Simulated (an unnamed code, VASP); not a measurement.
# CaS (Oldhamite): VASP beside the unnamed code, part 2 of 2

One calculation is typed for both programs; each brings its own data sets. How far apart do they land? The cell is taken from a series of runs on this material, whose earlier steps may have relaxed, scaled, displaced or heated it; both programs get it as it stands.

VASP 6.6.1 and the unnamed code.

So far: Set-up; VASP: zone-centre phonons, RPBE.

## Step 3: unnamed code: zone-centre phonons, RPBE

Level of this step: the unnamed code beside VASP: Kohn-Sham DFT, plane waves, RPBE (unnamed code).

The unnamed code runs on its default PAW (the set named soft_2) files.

The same cell, functional and mesh now go to the unnamed code, which takes its cutoff from its data sets.

input.yaml

```yaml
crystal:
  lattice:
    - [0.0, 2.8935591301, 2.8935591301]
    - [2.8935591301, 0.0, 2.8935591301]
    - [2.8935591301, 2.8935591301, 0.0]
  atoms:
    - { symbol: Ca, position: [0.0, 0.0, 0.0] }
    - { symbol: S, position: [0.5, 0.5, 0.5] }
kpoints:
  mp_grid: { grid: [8, 8, 8] }
hamiltonian:
  xc: rpbe
scf:
  occupations: { method: fixed }
output:
  eigenvalues: true
phonons:
  method: dfpt
  dielectric: true
  rigid_motions: translations
```

Launch:

```console
$ dft run input.yaml --threads 4 --pin off --max-ram 7168MiB --backend cpu --events-out ev --progress --plain --runs-dir out
```

Numbers of over 12 decimals in the logs are rounded to 6 here.

Output:

```text
Engine: dft, aarch64-unknown-linux-gnu
Pseudopotentials: kind: paw
Pseudopotential: Ca, paw, valence charge 10, recommended cutoff 420 eV (normal), Ca.paw
Pseudopotential: S, paw, valence charge 6, recommended cutoff 420 eV (normal), S.paw
Functional definition: RPBE
  parameter kappa = 0.804
  parameter beta = 0.066725
  exchange = rpbe_x(kappa = kappa, mu = beta*pi^2/3)
  correlation = pbe_c(beta = beta)
Crystal: 2 atoms, lattice volume = 48.454 Å³
Basis set: ecut = 420 eV, 941 PW (Γ), exchange–correlation on 60×60×60 points (8 copies of the dense FFT grid, shifted against one another)
Bands: 12, of which v1, the nominal top of the filled ones, is band 8 counted from 1 (7 counted from 0)
Symmetry: 48 space group operations
k-points: 59 of 512 (irreducible under 8 space group operations, time reversal used)
Non-local potential: Ca, projectors of the file, l = 0: 3, l = 1: 2, l = 2: 2
Non-local potential: S, projectors of the file, l = 0: 2, l = 1: 2, l = 2: 2
PAW form: soft (Blöchl's): semilocal exchange-correlation on the pseudo side does not see the compensation charge
PAW frozen core: Ca, regenerated for the run's functional, and the local potential with it (the file was generated under x = pbe(κ = 0.804, μ = 0.219515), c = pbe(β = 0.066725))
PAW frozen core: S, regenerated for the run's functional, and the local potential with it (the file was generated under x = pbe(κ = 0.804, μ = 0.219515), c = pbe(β = 0.066725))
PAW one-centre angular grid: Ca, 110 points (default); XC on 64 Gauss nodes
PAW one-centre angular grid: S, 110 points (default); XC on 64 Gauss nodes
Initial density: superposition of atomic densities (neutral atoms: chi_scale 0, normalization atom), corrected by the library's trained network
Initial wavefunctions: pseudopotential atomic-orbital guess
Functional: x = rpbe, c = pbe(β = 0.066725)
SCF iter   1: F=—  HF=-2730.996956 eV  |F-HF|=—  |Δ(HF+E_count)|=         —  Δρ=2.34e-3  dr2=2.97e-3  ethr=1.77e-3  ⟨swp⟩=4.4  Hψ=4006  notcnv=0  defer=42
preconditioner: auto → none  [insulator: Δε(μ)=2.608 eV  Ē_g=9.149 eV  n_scr=14 (ndim 8)  ℏωp=15.1 eV  f_vac=0.000  ε∞_Penn≈3.7]
SCF iter   2: F=—  HF=-2730.996816 eV  |F-HF|=—  |Δ(HF+E_count)|=   1.40e-4  Δρ=1.34e-3  dr2=5.68e-4  ethr=1.85e-5  ⟨swp⟩=2.2  Hψ=1539  notcnv=0  defer=113
SCF iter   3: F=—  HF=-2730.996782 eV  |F-HF|=—  |Δ(HF+E_count)|=   3.45e-5  Δρ=6.26e-4  dr2=1.11e-4  ethr=3.55e-6  ⟨swp⟩=2.2  Hψ=1047  notcnv=0  defer=113
SCF iter   4: F=—  HF=-2730.996820 eV  |F-HF|=—  |Δ(HF+E_count)|=   3.79e-5  Δρ=2.63e-4  dr2=2.84e-5  ethr=6.96e-7  ⟨swp⟩=1.0  Hψ=708  notcnv=0  defer=8
SCF iter   5: F=—  HF=-2730.996825 eV  |F-HF|=—  |Δ(HF+E_count)|=   5.11e-6  Δρ=6.35e-5  dr2=2.75e-6  ethr=1.78e-7  ⟨swp⟩=1.2  Hψ=760  notcnv=0
SCF iter   6: F=—  HF=-2730.996826 eV  |F-HF|=—  |Δ(HF+E_count)|=   1.01e-6  Δρ=1.72e-5  dr2=2.68e-7  ethr=1.72e-8  ⟨swp⟩=2.2  Hψ=891  notcnv=0
SCF iter   7: F=—  HF=-2730.996826 eV  |F-HF|=—  |Δ(HF+E_count)|=   4.36e-7  Δρ=1.74e-6  dr2=2.66e-9  ethr=1.67e-9  ⟨swp⟩=2.0  Hψ=908  notcnv=0
SCF iter   8: F=—  HF=-2730.996826 eV  |F-HF|=—  |Δ(HF+E_count)|=  7.91e-11  Δρ=6.44e-7  dr2=3.21e-10  ethr=1.67e-11  ⟨swp⟩=2.0  Hψ=1131  notcnv=0
SCF iter   9: F=-2730.996826 eV  HF=-2730.996826 eV  |F-HF|=1.46e-11  |Δ(HF+E_count)|=  1.03e-10  Δρ=1.54e-7  dr2=1.76e-11  ethr=1.00e-12  ⟨swp⟩=7.1  Hψ=4175  notcnv=0
SCF 1 converged in 9 iterations: F = -2730.996826 eV  dr2 = 1.76e-11
  greatest PAW one-centre occupation: 0.995 electrons in one spin orbital (limit 2), on the Ca atom at site 0 (counted from 0), in its partial waves of l = 0
DFPT response loops at Γ: preconditioner auto → none (the input reference at scf.mixing.eps_inf says where Resta's filter doesn't serve); β = 0.50; Broyden in place of MSR1
── the response to a field inside a basis, on 8×8×8 k-points: an SCF that follows is theirs, and a resumed run solves both again ──
Bands: 9, of which v1, the nominal top of the filled ones, is band 8 counted from 1 (7 counted from 0)
k-points: 60 of 512 (irreducible under 12 space group operations)
Initial density: handed on by an earlier stage of this run
Initial wavefunctions: pseudopotential atomic-orbital guess (no wavefunctions were taken with the density)
Eigensolver: Dense (60 Hₖ)
SCF iter   1: F=—  HF=-2730.995127 eV  |F-HF|=—  |Δ(HF+E_count)|=         —  Δρ=7.25e-5  dr2=3.98e-7  ethr=1.00e-1
preconditioner: auto → none  [insulator: Δε(μ)=2.754 eV  Ē_g=7.884 eV  n_scr=14 (ndim 8)  ℏωp=15.1 eV  f_vac=0.000  ε∞_Penn≈4.7]
SCF iter   2: F=-2730.995130 eV  HF=-2730.995130 eV  |F-HF|=7.79e-7  |Δ(HF+E_count)|=   2.20e-6  Δρ=3.65e-5  dr2=9.94e-8  ethr=2.48e-9
SCF 1 converged in 2 iterations: F = -2730.995130 eV  dr2 = 9.94e-8
DFPT response loops at Γ: mixed as the last ones told, above
SCF converged after 9 iterations
Free energy (F): -2730.996826 eV
Harris-Foulkes:  -2730.996826 eV  (|F-HF|=1.46e-11)
Internal energy: -2730.996826 eV  (E = F + TS)
E sigma→0 (E₀):  -2730.996826 eV
Fermi energy:    5.591236 eV
--- Per-component energies (eV) ---
  E_band       = -141.706852
  E_kinetic    = 385.578505
  E_local      = -843.732867  (includes V_loc(G=0)·N_el)
  E_nonlocal   = 90.006132
  E_hartree    = 277.688724
  E_xc         = -236.502112
  E_vxc        = -260.459197  (∫ρ·V_xc dr)
  E_paw        = -1465.502351  (= ΣΔE_a)
  E_vpaw       = -68.476834  (= ΣTr[D̂ρ^β])
  E_aug_tail   = -0.000005  (compensation charges beyond the density's cutoff)
  E_ewald      = -938.445043
  E_core_change = -0.087810  (= ΣΔE_core)
  E_smearing   = -0.000000  (= −TS)
  E_closure    = 0.000000  (closes the sum)
  Σ components = -2730.996826   (vs F -2730.996826, Δ=0.00e0)
--- Band table (eV; the first three rows and the last of 59) ---
  k-point 0: bands = [... 4 lower, -5.5571, 5.5912, 5.5912, 5.5912, 9.6495, 9.8565, 9.8565, 9.8565]
  k-point 1: bands = [... 4 lower, -5.4637, 4.9823, 5.3929, 5.3929, 9.8193, 10.0666, 10.0666, 10.4114]
  k-point 2: bands = [... 4 lower, -5.2272, 3.9003, 4.9950, 4.9950, 9.9493, 10.6007, 10.6007, 11.6623]
  k-point 58: bands = [... 4 lower, -4.8996, 3.9304, 3.9304, 4.1662, 10.4558, 10.4558, 11.5206, 11.8572]
--- Phonons (Γ-DFPT): 2 representative perturbations + reference, on 59 of 512 k-points (Σ response iterations 6) ---
  k mesh reduced under 8 symmetry operations, with k and −k counted as one. Each operation leaves every solved perturbation unchanged. A smaller set is not considered because the run solves the response to a homogeneous field
  ASR residual: 1.888e-4 → 0.000e0 eV/Å²; symmetrization residual: 1.145e-6 eV/Å²
  ASR residual per site (eV/Å²): 8.85e-5 1.89e-4
  Γ frequencies (cm⁻¹): 0.00 0.00 0.00 199.07 199.07 199.07
  ε∞ (high-frequency dielectric tensor):
        4.808386    -0.000000     0.000000
       -0.000000     4.808386     0.000000
        0.000000     0.000000     4.808386
  ε⁰ (static dielectric tensor: ions relaxed, cell fixed):
       12.977713    -0.000000     0.000000
       -0.000000    12.977713     0.000000
        0.000000     0.000000    12.977713
  ε⁰ − ε∞ (ionic part):
        8.169326    -0.000000    -0.000000
       -0.000000     8.169326     0.000000
       -0.000000     0.000000     8.169326
  softest optical mode at Γ: 199.07 cm⁻¹; the repairs (sum rule, projections) moved no ω² at Γ by more than (1.29 cm⁻¹)²
  Born effective charges Z* (e; rows j = field, columns β = displacement):
    site 0:
         2.38289    0.00000    0.00000
        -0.00000    2.38289    0.00000
        -0.00000   -0.00000    2.38289
    site 1:
        -2.38289   -0.00000   -0.00000
         0.00000   -2.38289   -0.00000
         0.00000    0.00000   -2.38289
  Z* charge neutrality: 7.902e-4 e pre-enforcement
  solved inside a basis spanned on kpoints, on 8×8×8 k-points, its susceptibility summed on 12×12×12: ε∞ is read to err by 1.2e-2, Z* by 1.1e-2 e (field_mesh: kpoints solves on kpoints); Z* is corrected for what the basis lacks
  optical modes at Γ without the LO–TO term, one row a degenerate level:
      ω (cm⁻¹)  modes    IR ((D/Å)²/amu)
        199.07      3            22.0641
  optical modes at Γ + LO–TO along q̂ = [1.0000, 0.0000, 0.0000]:
      ω (cm⁻¹)  modes    IR ((D/Å)²/amu)
        199.07      2            14.7094
        327.04      1             7.3547
  optical modes at Γ + LO–TO along q̂ = [0.0000, 1.0000, 0.0000]:
      ω (cm⁻¹)  modes    IR ((D/Å)²/amu)
        199.07      2            14.7094
        327.04      1             7.3547
  optical modes at Γ + LO–TO along q̂ = [0.0000, 0.0000, 1.0000]:
      ω (cm⁻¹)  modes    IR ((D/Å)²/amu)
        199.07      2            14.7094
        327.04      1             7.3547
```

It took 9.8 s on 4 threads of Arm Neoverse V1, shared host; peak memory 0.45 GiB.

## Step 4: Side by side

Known differences besides the potentials themselves: fixed occupations in the unnamed code, narrow Gaussian smearing in VASP; VASP's response is taken on the typed mesh, the unnamed code refines its own for the field response alone; the cutoff is 420 eV in the unnamed code and 500 eV in VASP; the unnamed code makes its cores anew for this functional, VASP keeps those of its PBE data sets. Total energies have different zeros and are not compared.

Compared:

```csv
quantity,unnamed code,VASP,difference
ε∞ xx,4.81,4.83,-0.35 %
ε∞ yy,4.81,4.83,-0.35 %
ε∞ zz,4.81,4.83,-0.35 %
Born charge of Ca1 (mean of the diagonal) (e),2.38,2.39,0.00
Born charge of S2 (mean of the diagonal) (e),-2.38,-2.39,0.00
optical mode 1 to 3 (cm⁻¹),199.1,200.6,-0.76 %
```

Modes are paired by rising frequency, not by their patterns, so a pair may set unlike modes beside each other; they are those without the splitting of longitudinal modes.

## Step 5: What came out

* r.m.s. difference of the optical zone-centre modes, each program's sorted by frequency (zone-centre phonons, RPBE): 1.5 cm⁻¹
* difference in optical mode 1 to 3 (zone-centre phonons, RPBE): -0.8 %

In words: The r.m.s. difference of the optical zone-centre modes, each program's sorted by frequency is 1.5 cm⁻¹ (zone-centre phonons, RPBE). Among the rows given in per cent, the largest difference of the zone-centre phonons, RPBE pair is in optical mode 1 to 3, -0.8 %. Such differences can come from data sets, numerical settings and the points named under the comparisons, not from the functional's error against experiment.

[Lines on the potential files, build, host, timing and source positions are cut from VASP's logs without a mark.]

[Logs are printed without paths, hosts, clocks, repeated set-up lines and the standing remarks that a program may print on its own settings, such as how far it seeks lower states.]

[Hosts, paths, dates, database ids (printed as entryN), source tags and the programs' standing remarks are cut or masked in the printed files.]

[VASP runs that did not converge can be left out without a line of their own.]
